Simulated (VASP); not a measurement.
# K2Br2F7 (a cell with a defect) in VASP: notebook

The runs below take K2Br2F7 (a cell with a defect) through single point, with PBE.

Everything below comes from runs of VASP 6.6.1. Logs are shortened: lines on timing, memory, paths and dates and some standing lists are left out, and cuts for length are marked.

## Step 1: The crystal as given

The cell holds a defect, 11 atoms: a = 6.181 Å, b = 6.181 Å, c = 7.102 Å, α = 64.21°, β = 64.21°, γ = 90.00°.

## Step 2: Single point, PBE

Input file INCAR:

```
SYSTEM = K2Br2F7
ALGO = Fast
EDIFF = 1E-6
ENCUT = 520
GGA = PE
ISIF = 2
ISMEAR = -1
LASPH = .True.
LCHARG = .False.
LREAL = .False.
LWAVE = .False.
NBANDS = 52
NELM = 60
PREC = Accurate
SIGMA = 0.1
```

Input file KPOINTS:

```
k-points
0
Gamma
  3 3 3
  0 0 0
```

Input file POSCAR:

```
K2Br2F7
1.0
    0.0000000000      6.1806970000      0.0000002800
    6.1806970000      0.0000000000      0.0000002800
    3.0903487500      3.0903487500     -5.5986377200
Br K F
2 2 7
Direct
    0.5020670020     -0.0034167647      0.0009875866
    0.0009573821      0.4964490717      0.0022287813
    0.7422422908      0.7382744535      0.5074670941
    0.2538999174      0.2499281970      0.5074529347
    0.5350728711      0.0334409355      0.2452398651
    0.2209503167      0.7193310010      0.2452373831
    0.7240173422      0.5265339516      0.2490981592
    0.9662876565      0.8226493258      0.7107002989
    0.4700710045      0.9665784372      0.7551521662
    0.2794601153      0.4539226395      0.7662360774
    0.7779133445      0.2744096135      0.7551550049
```

Potentials or basis: VASP PAW PBE potentials, release 64 (Br, K_sv, F).

Started as:

```console
$ cat potpaw_PBE.64/Br/POTCAR potpaw_PBE.64/K_sv/POTCAR potpaw_PBE.64/F/POTCAR > POTCAR
$ mpirun -np 1 vasp_std > vasp.out
```

OUTCAR:

```text
SYSTEM = K2Br2F7
   EDIFF = 1E-6
   ENCUT = 520
   GGA = PE
   ISIF = 2
   ISMEAR = -1
   LASPH = .True.
   LREAL = .False.
   NELM = 60
   PREC = Accurate

 ion  position               nearest neighbor table
   1  0.502  0.997  0.001-   9 1.92  11 1.92   5 1.94   6 1.94
   2  0.001  0.496  0.002-   7 1.93  10 1.93   8 2.27
   3  0.742  0.738  0.507-   8 2.58  10 2.69  11 2.70   7 2.71   9 2.74   5 2.75   6 2.76
   4  0.254  0.250  0.507-   8 2.58  10 2.69   9 2.70   7 2.71  11 2.74   6 2.75   5 2.76
   5  0.535  0.033  0.245-   1 1.94   3 2.75   4 2.76
   6  0.221  0.719  0.245-   1 1.94   4 2.75   3 2.76
   7  0.724  0.527  0.249-   2 1.93   3 2.71   4 2.71
   8  0.966  0.823  0.711-   2 2.27   4 2.58   3 2.58
   9  0.470  0.967  0.755-   1 1.92   4 2.70   3 2.74
  10  0.279  0.454  0.766-   2 1.93   4 2.69   3 2.69
  11  0.778  0.274  0.755-   1 1.92   3 2.70   4 2.74

  LATTYP: Found a body centered tetragonal cell.
 ALAT       =     6.1806970000
 C/A-ratio  =     1.8116526340

  Lattice vectors:

 A1 = (  -3.0903487500,   3.0903482500,   5.5986380000)
 A2 = (   3.0903482500,  -3.0903487500,   5.5986380000)
 A3 = (   3.0903487500,   3.0903487500,  -5.5986377200)

Analysis of symmetry for initial positions (statically):
=====================================================================
 Subroutine PRICEL returns:
 Original cell was already a primitive cell.

 Routine SETGRP: Setting up the symmetry group for a
 body centered tetragonal supercell.

 Subroutine GETGRP returns: Found  1 space group operations
 (whereof  1 operations were pure point group operations)
 out of a pool of 16 trial point group operations.

The static configuration has the point symmetry C_1 .

Analysis of symmetry for dynamics (positions and initial velocities):
=====================================================================
 Subroutine PRICEL returns:
 Original cell was already a primitive cell.

 Routine SETGRP: Setting up the symmetry group for a
 body centered tetragonal supercell.

 Subroutine GETGRP returns: Found  1 space group operations
 (whereof  1 operations were pure point group operations)
 out of a pool of 16 trial point group operations.

The dynamic configuration has the point symmetry C_1 .

 Subroutine INISYM returns: Found  1 space group operations
 (whereof  1 operations are pure point group operations),
[... 112 lines left out ...]
   TEBEG  =    0.0;   TEEND  =   0.0 temperature during run
   PSTRESS=    0.0 pullay stress
   NELECT =      81.0000    total number of electrons
   NUPDOWN=      -1.0000    fix difference up-down
   EMIN   =  10.00;   EMAX   =-10.00  energy-range for DOS
   EFERMI =   0.00;   METHOD = LEGACY
   ISMEAR =    -1;   SIGMA  =   0.10  broadening in eV -4-tet -1-fermi 0-gaus
   EFERMI_NEDOS =   21; number of points for ismear=-14 and -15
   IALGO  =     68    algorithm
   IMIX   =      4    mixing-type and parameters
     AMIX     =   0.40;   BMIX     =  1.00
     AMIX_MAG =   1.60;   BMIX_MAG =  1.00
  volume/ion in A,a.u.               =      19.44       131.21
  Fermi-wavevector in a.u.,A,eV,Ry     =   1.184452  2.238289 19.087969  1.402926
  Thomas-Fermi vector in A             =   2.320666
   LORBIT       =      0    0 simple, 1 ext, 2 COOP (PROOUT), +10 PAW based schemes
   GGA     = PE    functional components
   LHFCALC =     F    Hartree Fock is set to
   AEXX    =    0.0000 exact exchange contribution
   IVDW    =     0    specifies the selected vdW correction
   LEPSILON=     F    determine dielectric tensor
   LRPA    =     F    only Hartree local field effects (RPA)
 non-spin polarized calculation
 RMM-DIIS sequential band-by-band and
  energy-cutoff  :      520.00
  volume of cell :      213.87
 maximum number of plane-waves:      5796
 NGX is ok and might be reduce to    48
   NGX = 23   NGY = 23   NGZ = 27

 number of electron      81.0000009 magnetization

 Free energy of the ion-electron system (eV)
  ---------------------------------------------------
  ext. energy  EPLUGINS =         0.00000000
  ---------------------------------------------------
  free energy    TOTEN  =       -35.60430091 eV

  energy without entropy =      -35.46734126  energy(sigma->0) =      -35.53582109

 E-fermi :  -1.0394     XC(G=0):  -7.9736

 val. band max:       -1.0562562568   @ k =  -0.3333   0.3333  -0.3333
 cond. band min:      -1.0122134305   @ k =   0.0000   0.0000   0.0000
 fundamental gap:      0.0440428263
 Fermi energy:        -1.0394478214

 k-point     1 :       0.0000    0.0000    0.0000
  band No.  band energies     occupation
      1     -28.6308      2.00000
      2     -28.6096      2.00000
      3     -24.3742      2.00000
      4     -23.7589      2.00000
      5     -23.5862      2.00000
      6     -23.5626      2.00000
[... 759 lines left out ...]
     51       8.7685      0.00000
     52       8.9070      0.00000

------------------------ aborting loop because EDIFF is reached ----------------------------------------

  FORCE on cell =-STRESS in cart. coord.  units (eV):
  Direction    XX          YY          ZZ          XY          YZ          ZX
  --------------------------------------------------------------------------------------
  -------------------------------------------------------------------------------------
  Total        2.0469822      2.0466745      1.5200398      0.6015160      0.1018294     -0.1015215
  in kB       15.3344197     15.3321146     11.3869722      4.5060966      0.7628281     -0.7605211
  external PRESSURE =      14.0178355 kB  Pullay stress =       0.0000000 kB

 VOLUME and BASIS-vectors are now :
 -----------------------------------------------------------------------------
  energy-cutoff  :      520.00
  volume of cell :      213.87
      direct lattice vectors                 reciprocal lattice vectors
     0.000000000  6.180697000  0.000000280    -0.000000004  0.161794046  0.089307442
     6.180697000  0.000000000  0.000000280     0.161794046 -0.000000004  0.089307442
     3.090348750  3.090348750 -5.598637720     0.000000008  0.000000008 -0.178614870

 POSITION                                       TOTAL-FORCE (eV/Angst)
 -----------------------------------------------------------------------------------
      6.16263      3.10618     -0.00553        -0.004032      0.004000     -0.005518
      3.07529      0.01281     -0.01248        -0.006349      0.006340     -0.000819
      6.13130      6.15582     -2.84112         0.000697     -0.004991      0.005733
      3.11294      3.13749     -2.84105         0.005020     -0.000681      0.005762
      0.96457      4.06500     -1.37301         0.023803      0.021001     -0.027404
      5.20384      2.12350     -1.37300        -0.020693     -0.022983     -0.027425
      4.02415      5.24473     -1.39461         0.024088     -0.024432     -0.028521
      7.28086      8.16864     -3.97895         0.001178     -0.001680     -0.009491
      8.30781      5.23905     -4.22782        -0.024950     -0.022883      0.030390
      5.17350      4.09520     -4.28988        -0.022251      0.022226      0.026916
      4.02974      7.14174     -4.22784         0.023487      0.024084      0.030376
 -----------------------------------------------------------------------------------
    total drift:                               -0.001780      0.001559     -0.002111

  FREE ENERGIE OF THE ION-ELECTRON SYSTEM (eV)
  ---------------------------------------------------
  free  energy   TOTEN  =       -35.6043009144 eV

  energy  without entropy=      -35.4673412642  energy(sigma->0) =      -35.53582109
```

stdout:

```text
POSCAR found type information on POSCAR BrK F
 POSCAR found :  3 types and      11 ions
 scaLAPACK will be used
 LDA part: xc-table for (Slater+PW92), standard interpolation
 POSCAR, INCAR and KPOINTS ok, starting setup
 FFT: planning ... GRIDC
 FFT: planning ... GRID_SOFT
 FFT: planning ... GRID
 WAVECAR not read
 entering main loop
WARNING in EDDRMM: call to ZHEGV failed, returncode =   8  4     23
WARNING in EDDRMM: call to ZHEGV failed, returncode =   8  4     43
WARNING in EDDRMM: call to ZHEGV failed, returncode =   8  4     44
WARNING in EDDRMM: call to ZHEGV failed, returncode =   6  3     28
WARNING in EDDRMM: call to ZHEGV failed, returncode =   6  3     26
```

It took 2.6 min on 1 thread of Intel Xeon 6975P-C (Granite Rapids), shared host; peak memory 0.42 GiB.

What came out:

- Free energy: -35.6043 eV
- Pressure: 1.4 GPa
- Largest force: 0.045 eV/Å
- Band gap on the k mesh: none (metal or under the smearing width)

Forces in eV/Å, atoms in the order of the input:
```
Br  -0.004  0.004 -0.006
Br  -0.006  0.006 -0.001
K    0.001 -0.005  0.006
K    0.005 -0.001  0.006
F    0.024  0.021 -0.027
F   -0.021 -0.023 -0.027
F    0.024 -0.024 -0.029
F    0.001 -0.002 -0.009
F   -0.025 -0.023  0.030
F   -0.022  0.022  0.027
F    0.023  0.024  0.030
```

Stress tensor (GPa, compression positive):
```
 1.53  0.45 -0.08
 0.45  1.53  0.08
-0.08  0.08  1.14
```

Levels at points of the mesh, in eV from the Fermi level:
```tsv
k point	band 37	band 38	band 39	band 40	band 41	band 42	band 43	band 44	band 45	band 46
(0.00, 0.00, 0.00)	-2.14	-1.89	-0.95	-0.81	0.03	2.89	2.89	3.38	5.40	7.88
```

Caveat: the k mesh is coarse (spacing up to 0.39 Å⁻¹), so the values aren't converged; an odd number of electrons without spin polarisation forces a metal; a magnetic or distorted state may lie lower.

## Step 3: Single point, PBE

Input file INCAR:

```
SYSTEM = K2Br2F7
PREC = Accurate
ENCUT = 520
EDIFF = 1E-7
ISMEAR = -1
SIGMA = 0.1
LREAL = .False.
LASPH = .True.
NELM = 80
ALGO = Fast
ISIF = 2
LWAVE = .False.
LCHARG = .False.
GGA = PE
NBANDS = 52
```

Input file KPOINTS:

```
Automatic mesh
0
Gamma
  3 3 3
  0 0 0
```

Input file POSCAR:

```
K2Br2F7
1.0
    0.0000000000      6.1806970000      0.0000002800
    6.1806970000      0.0000000000      0.0000002800
    3.0903487500      3.0903487500     -5.5986377200
Br K F
2 2 7
Direct
    0.5013375031      0.0415728520     -0.0137263477
    0.0082767021      0.4763533607      0.0090906285
    0.7153710860      0.7227985655      0.5390026206
    0.2588246393      0.2317409625      0.4919400531
    0.5585264627      0.0583778549      0.2274167818
    0.1644829412      0.8826310724      0.2253123628
    0.7454957113      0.4868782770      0.2780323398
    0.9355689556      0.7975869448      0.7524502738
    0.4462410140      0.9876598864      0.7620138353
    0.2701173603      0.4646156507      0.7380181416
    0.8222538162      0.2522113113      0.7358115504
```

Potentials or basis: VASP PAW PBE potentials, release 64 (Br, K_sv, F).

Started as:

```console
$ cat potpaw_PBE.64/Br/POTCAR potpaw_PBE.64/K_sv/POTCAR potpaw_PBE.64/F/POTCAR > POTCAR
$ mpirun -np 1 vasp_std > vasp.out
```

Wall time 3.2 min (1 thread of Intel Xeon 6975P-C (Granite Rapids), shared host); peak memory 0.42 GiB.

It converged, with:

| Quantity | Value |
| --- | --- |
| Free energy | -35.3075 eV |
| Pressure | 1.9 GPa |
| Largest force | 0.318 eV/Å |
| Band gap on the k mesh | none (metal or under the smearing width) |

Forces in eV/Å, atoms in the order of the input:
```
Br   0.007  0.026  0.020
Br   0.035 -0.004 -0.005
K    0.035 -0.035  0.004
K    0.054 -0.009  0.000
F    0.043  0.016 -0.035
F   -0.307  0.066 -0.051
F    0.058 -0.030 -0.041
F    0.045 -0.034  0.039
F   -0.018 -0.008  0.051
F   -0.011  0.021  0.009
F    0.058 -0.008  0.010
```

Stress tensor (GPa, compression positive):
```
1.45 0.32 0.03
0.32 2.38 0.73
0.03 0.73 1.93
```

Levels at points of the mesh, in eV from the Fermi level:
| k point | band 37 | band 38 | band 39 | band 40 | band 41 | band 42 | band 43 | band 44 | band 45 | band 46 |
| --- | --- | --- | --- | --- | --- | --- | --- | --- | --- | --- |
| (0.00, 0.00, 0.00) | -2.26 | -1.98 | -1.10 | -0.95 | 0.00 | 2.65 | 2.78 | 3.23 | 5.19 | 7.57 |

Caveat: the k mesh is coarse (spacing up to 0.39 Å⁻¹), so the values aren't converged; an odd number of electrons without spin polarisation forces a metal; a magnetic or distorted state may lie lower.

(Part 1 of 3 ends here.)
